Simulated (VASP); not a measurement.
## Ta: structure and properties in VASP

How well does PBEsol reproduce what experiment finds for Ta? The cell is relaxed first, and properties follow on it. The steps: first try, full relaxation (PBEsol), second relaxation, single point with fields (PBEsol), bands along the symmetry lines (PBEsol), density of states (PBEsol), volume scan with PBEsol, fit for PBEsol, optical spectrum (PBEsol) and electric field gradients (PBEsol). The start is a cell from a database of measured crystal structures.

Main program and level: VASP 6.6.1; PBEsol; plane waves and PAW (Ta_pv).

Experimental background.

For Ta, bcc (bulk crystal), “Pressure effects on the electronic structure and superconductivity of (TaNb)0.67(HfZrTi)0.33 high entropy alloy” (2019, arxiv:1910.08312) quotes earlier work: bulk modulus (experimental value at ambient conditions) 194 GPa [literature value at ambient conditions].

## 1. Set-up

Symmetry: Im-3m, No. 229, cubic system. The conventional cell has a = 3.303 Å, b = 3.303 Å, c = 3.303 Å, α = 90.00°, β = 90.00°, γ = 90.00°. Nearest to Ta lie 8 Ta at 2.86 Å.

## 2. First try

This run is made with a changed input; what comes of it follows.

Input file INCAR:

```
SYSTEM = Ta
PREC = Accurate
ENCUT = 400
EDIFF = 1E-06
NELM = 65
ISMEAR = 1
SIGMA = 0.2
LREAL = .FALSE.
ALGO = Normal
GGA = QQ
NBANDS = 11
LASPH = .TRUE.
LORBIT = 11
LWAVE = .FALSE.
LCHARG = .FALSE.
KPAR = 2
IBRION = 2
NSW = 30
ISIF = 3
EDIFFG = -0.01
```

Input file POSCAR:

```
Ta
1.0
   -1.6512800000      1.6512800000      1.6512800000
    1.6512800000     -1.6512800000      1.6512800000
    1.6512800000      1.6512800000     -1.6512800000
Ta
1
Direct
    0.0000000000      0.0000000000      0.0000000000
```

Input file KPOINTS:

```
Automatic mesh
0
Gamma
9 9 9
0 0 0
```

PAW data sets: Ta_pv (PBE family, release 64).

Command:

```console
mpirun -np 2 vasp_std
```

Output:

```text
[banner, memory and clock lines left out]
running    2 mpi-ranks, on    1 nodes
[...]
|                                                                             |
|     EEEEEEE  RRRRRR   RRRRRR   OOOOOOO  RRRRRR      ###     ###     ###     |
|     E        R     R  R     R  O     O  R     R     ###     ###     ###     |
|     E        R     R  R     R  O     O  R     R     ###     ###     ###     |
|     EEEEE    RRRRRR   RRRRRR   O     O  RRRRRR       #       #       #      |
|     E        R   R    R   R    O     O  R   R                               |
|     E        R    R   R    R   O     O  R    R      ###     ###     ###     |
|     EEEEEEE  R     R  R     R  OOOOOOO  R     R     ###     ###     ###     |
|                                                                             |
|     Error: One of the selected functionals does not exist.                  |
|                                                                             |
|       ---->  I REFUSE TO CONTINUE WITH THIS SICK JOB ... BYE!!! <----       |
|                                                                             |

1
1
```

The job ended after 2.6 s (2 MPI ranks of Intel Xeon 6975P-C (Granite Rapids), shared host).

Lines that name or quote the potential files are left out of all logs, and their timing lines are given in words.

VASP stopped before it finished a first electronic cycle.

VASP's message: “Error: One of the selected functionals does not exist.”. No number of this run is used.

The fault in the input: unknown functional word (GGA = "QQ"). Use a GGA word that VASP lists.

## 3. Full relaxation (PBEsol)

The start need not lie at this functional's minimum. ISIF = 3 frees volume, shape and positions, and EDIFFG sets the threshold on forces and stress at which the search stops.

Edit INCAR of step 2 so:

```diff
@@ -4,3 +4,3 @@
 EDIFF = 1E-06
-NELM = 65
+NELM = 100
 ISMEAR = 1
@@ -9,3 +9,3 @@
 ALGO = Normal
-GGA = QQ
+GGA = PS
 NBANDS = 11
@@ -17,3 +17,3 @@
 IBRION = 2
-NSW = 30
+NSW = 60
 ISIF = 3
```

POSCAR is that of step 2.

KPOINTS is that of step 2.

Command:

```console
mpirun -np 2 vasp_std
```

Output:

```text
[banner, memory and clock lines left out]
running    2 mpi-ranks, on    1 nodes
 distrk:  each k-point on    1 cores,    2 groups
 distr:  one band on    1 cores,    1 groups

 POSCAR found type information on POSCAR Ta
 POSCAR found :  1 types and       1 ions
|                                                                             |
|               ----> ADVICE to this user running VASP <----                  |
|                                                                             |
|     You enforced a specific xc type in the INCAR file but a different       |
|     [... a line on the potential file left out ...]
|     I HOPE YOU KNOW WHAT YOU ARE DOING!                                     |
|                                                                             |

 LDA part: xc-table for (Slater+PW92), standard interpolation
 POSCAR, INCAR and KPOINTS ok, starting setup
 FFT: planning ... GRIDC
 FFT: planning ... GRID_SOFT
 FFT: planning ... GRID
 WAVECAR not read
 entering main loop
       N       E                     dE             d eps       ncg     rms          rms(c)
DAV:   1     0.441929855895E+02    0.44193E+02   -0.54998E+03   770   0.784E+02
DAV:   2    -0.123248314753E+02   -0.56518E+02   -0.55074E+02   867   0.214E+02
DAV:   3    -0.130529553835E+02   -0.72812E+00   -0.72205E+00   942   0.245E+01
DAV:   4    -0.130550578205E+02   -0.21024E-02   -0.21020E-02   851   0.143E+00
DAV:   5    -0.130550663808E+02   -0.85603E-05   -0.85606E-05   905   0.868E-02    0.138E+01
DAV:   6    -0.126456464087E+02    0.40942E+00   -0.35047E-01   863   0.655E+00    0.665E+00
DAV:   7    -0.125312511257E+02    0.11440E+00   -0.29104E-01   872   0.546E+00    0.436E-01
DAV:   8    -0.125299889966E+02    0.12621E-02   -0.11075E-02   877   0.925E-01    0.232E-01
DAV:   9    -0.125299118290E+02    0.77168E-04   -0.19843E-04   883   0.144E-01    0.221E-02
DAV:  10    -0.125299093152E+02    0.25138E-05   -0.38587E-06   887   0.205E-02    0.440E-03
DAV:  11    -0.125299094338E+02   -0.11857E-06   -0.20751E-07   503   0.520E-03
   1 F= -.12529909E+02 E0= -.12526914E+02  d E =-.125299E+02
 curvature:   0.00 expect dE= 0.000E+00 dE for cont linesearch  0.000E+00
 trial: gam= 0.00000 g(F)=  0.000E+00 g(S)=  0.255E-01 ort = 0.000E+00 (trialstep = 0.100E+01)
 search vector abs. value=  0.255E-01
 bond charge predicted
       N       E                     dE             d eps       ncg     rms          rms(c)
DAV:   1    -0.127454734133E+02   -0.21556E+00   -0.69013E+00   806   0.326E+01    0.458E+00
DAV:   2    -0.125572129836E+02    0.18826E+00   -0.20876E-01   794   0.534E+00    0.156E+00
DAV:   3    -0.125149134917E+02    0.42299E-01   -0.10950E-01   860   0.374E+00    0.558E-01
DAV:   4    -0.125156470888E+02   -0.73360E-03   -0.23502E-03   932   0.431E-01    0.590E-02
DAV:   5    -0.125156746258E+02   -0.27537E-04   -0.63823E-05   887   0.855E-02    0.251E-02
DAV:   6    -0.125156753411E+02   -0.71534E-06   -0.13357E-06   688   0.139E-02
   2 F= -.12515675E+02 E0= -.12515192E+02  d E =0.142341E-01
 trial-energy change:    0.014234  1 .order    0.015149   -0.025456    0.055755
 step:   0.3284(harm=  0.3135)  dis= 0.00000  next Energy=   -12.534121 (dE=-0.421E-02)
 bond charge predicted
       N       E                     dE             d eps       ncg     rms          rms(c)
DAV:   1    -0.126369557590E+02   -0.12128E+00   -0.33061E+00   806   0.231E+01    0.301E+00
DAV:   2    -0.125527156440E+02    0.84240E-01   -0.11891E-01   788   0.364E+00    0.104E+00
DAV:   3    -0.125338414900E+02    0.18874E-01   -0.53838E-02   842   0.251E+00    0.354E-01
DAV:   4    -0.125342107617E+02   -0.36927E-03   -0.84715E-04   900   0.260E-01    0.702E-02
DAV:   5    -0.125341777577E+02    0.33004E-04   -0.10736E-04   881   0.115E-01    0.261E-02
DAV:   6    -0.125341768210E+02    0.93668E-06   -0.13323E-06   713   0.136E-02
   3 F= -.12534177E+02 E0= -.12531803E+02  d E =-.426739E-02
 curvature:  -0.16 expect dE=-0.516E-06 dE for cont linesearch -0.516E-06
 trial: gam=-0.01124 g(F)=  0.223E-62 g(S)=  0.329E-05 ort = 0.289E-03 (trialstep = 0.866E+00)
 search vector abs. value=  0.525E-09
 reached required accuracy - stopping structural energy minimisation
```

Wall time 5 s (2 MPI ranks); peak memory 0.24 GiB.

OUTCAR, selected parts (step 3):

```text
ion  position               nearest neighbor table
   1  0.000  0.000  0.000-

  LATTYP: Found a body centered cubic cell.
 ALAT       =     3.3025600000

 Subroutine GETGRP returns: Found 48 space group operations
 (whereof 48 operations were pure point group operations)

The static configuration has the point symmetry O_h .

 Found     35 irreducible k-points:

   k-points           NKPTS =     35   k-points in BZ     NKDIM =     35   number of bands    NBANDS=     11

   dimension x,y,z NGX =    20 NGY =   20 NGZ =   20
   dimension x,y,z NGXF=    40 NGYF=   40 NGZF=   40

   ENCUT  =  400.0 eV  29.40 Ry    5.42 a.u.   4.66  4.66  4.66*2*pi/ulx,y,z

   NELECT =      11.0000    total number of electrons

 k-points in reciprocal lattice and weights: Automatic mesh
   0.00000000  0.00000000  0.00000000       0.001
   0.11111111  0.00000000  0.00000000       0.016
   0.22222222  0.00000000  0.00000000       0.016
   0.33333333  0.00000000  0.00000000       0.016
   0.44444444  0.00000000  0.00000000       0.016
   0.11111111  0.11111111  0.00000000       0.033
   0.22222222  0.11111111 -0.00000000       0.066
   0.33333333  0.11111111  0.00000000       0.066
   0.44444444  0.11111111 -0.00000000       0.033
[...]
-0.44444444 -0.44444444  0.33333333       0.011
  -0.44444444  0.44444444  0.44444444       0.008

 average (electrostatic) potential at core
       1 -35.9956

 E-fermi :   5.5454

 k-point     1 :       0.0000    0.0000    0.0000
  band No.  band energies     occupation
      1     -27.4464      2.00000
      2     -27.4464      2.00000
      3     -27.4464      2.00000
      4      -2.5238      2.00000
      5       6.2106     -0.00003
      6       6.2106     -0.00003
      7       6.2106     -0.00003
      8       9.5515      0.00000
      9       9.5515      0.00000
    ...

 k-point     2 :       0.1111    0.0000    0.0000
  band No.  band energies     occupation
      1     -27.6068      2.00000
      2     -27.4956      2.00000
      3     -27.4474      2.00000
      4      -1.9694      2.00000
      5       5.8605     -0.04839
      6       6.0747     -0.00117
      7       6.7637     -0.00000
      8       9.0740     -0.00000
      9       9.5590      0.00000
    ...

 k-point     3 :       0.2222    0.0000    0.0000
  band No.  band energies     occupation
    ...
      2     -27.6181      2.00000
      3     -27.4499      2.00000
      4      -0.5721      2.00000
      5       5.0899      2.00591
      6       5.5069      1.31930
      7       8.3525     -0.00000
      8       8.8733     -0.00000
      9       9.6788      0.00000
     10      20.2366      0.00000
     11      21.1960      0.00000

  Total       -0.0047685     -0.0047685     -0.0047685     -0.0000000     -0.0000000      0.0000000
  in kB       -0.4327635     -0.4327635     -0.4327635     -0.0000000     -0.0000000      0.0000000
  external PRESSURE =      -0.4327635 kB  Pullay stress =       0.0000000 kB

  energy-cutoff  :      400.00
  volume of cell :       17.65
      direct lattice vectors                 reciprocal lattice vectors
    -1.640309244  1.640309244  1.640309244     0.000000000  0.304820571  0.304820571
     1.640309244 -1.640309244  1.640309244     0.304820571  0.000000000  0.304820571
     1.640309244  1.640309244 -1.640309244     0.304820571  0.304820571  0.000000000

 POSITION                                       TOTAL-FORCE (eV/Angst)
 -----------------------------------------------------------------------------------
      0.00000      0.00000      0.00000        -0.000000      0.000000     -0.000000
 -----------------------------------------------------------------------------------
    total drift:                                0.000000     -0.000000      0.000000

  FREE ENERGIE OF THE ION-ELECTRON SYSTEM (eV)
  ---------------------------------------------------
  free  energy   TOTEN  =       -12.5341768210 eV

  energy  without entropy=      -12.5270542561  energy(sigma->0) =      -12.53180263

 reached required accuracy - stopping structural energy minimisation

 total charge
# of ion       s       p       d       tot
------------------------------------------
    1        0.371   6.171   2.436   8.979

[... 3 further parts left out ...]
```

CONTCAR:

```
Ta
   1.00000000000000
    -1.6403092435522306    1.6403092435522306    1.6403092435522306
     1.6403092435522306   -1.6403092435522306    1.6403092435522306
     1.6403092435522306    1.6403092435522306   -1.6403092435522306
  Ta
     1
Direct
     0.0000000000000000    0.0000000000000000    0.0000000000000000
```

This run has no spin polarisation. Its electron count is odd, so without a moment it is a metal by construction. The k-mesh is coarse for a metal. The PAW data sets were made with PBE, which is usual practice but a small mismatch for other functionals. The run keeps the 48 symmetry operations of its start, so it cannot find a distortion of lower symmetry.

Step by step:

| step | energy less that of the first step (eV) | largest force (eV/Å) | pressure (GPa) | volume (Å³) |
| --- | --- | --- | --- | --- |
| 1 | 0.0000 | 0.0000 | -3.73 | 18.01 |
| 2 | 0.0142 | 0.0000 | 8.69 | 16.94 |
| 3 | -0.0043 | 0.0000 | -0.04 | 17.65 |

| conventional cell, symmetrised | before | after | change |
| --- | --- | --- | --- |
| a (Å) | 3.303 | 3.281 | -0.7 % |
| b (Å) | 3.303 | 3.281 | -0.7 % |
| c (Å) | 3.303 | 3.281 | -0.7 % |
| volume (Å³/atom) | 18.01 | 17.65 | -2.0 % |

The relaxed structure:

```
Ta
1.0
    -1.64031    1.64031    1.64031
     1.64031   -1.64031    1.64031
     1.64031    1.64031   -1.64031
Ta
1
Direct
  0.00000 0.00000 0.00000
```

This step gave:

- electrons: 11
- bands: 11
- irreducible k-points: 35
- symmetry operations: 48
- free energy (TOTEN): -12.53 eV
- energy at zero smearing: -12.53 eV
- Fermi energy: 5.545 eV
- pressure: -0.04328 GPa
- metallic: yes
- SCF cycles over all ionic steps: 23

It ends with forces that vanish by symmetry and a pressure of -0.04 GPa. The volume lies -2.0 % from that of the database's start, which holds the thermal and zero-point expansion of its experiment.

(Continued in part 2 of 5.)

[Lines on the potential files, build, host, timing and source positions are cut from VASP's logs without a mark.]

[Logs are printed without paths, hosts, clocks, repeated set-up lines and the standing remarks that a program may print on its own settings, such as how far it seeks lower states.]

[Hosts, paths, dates, database ids (printed as entryN), source tags and the programs' standing remarks are cut or masked in the printed files.]

[A measured line is paired with the nearest computed mode of its activity, which favours agreement.]

[In band tables of VASP the shares of atoms and orbitals are scaled to a sum of 1 inside the atoms' spheres.]
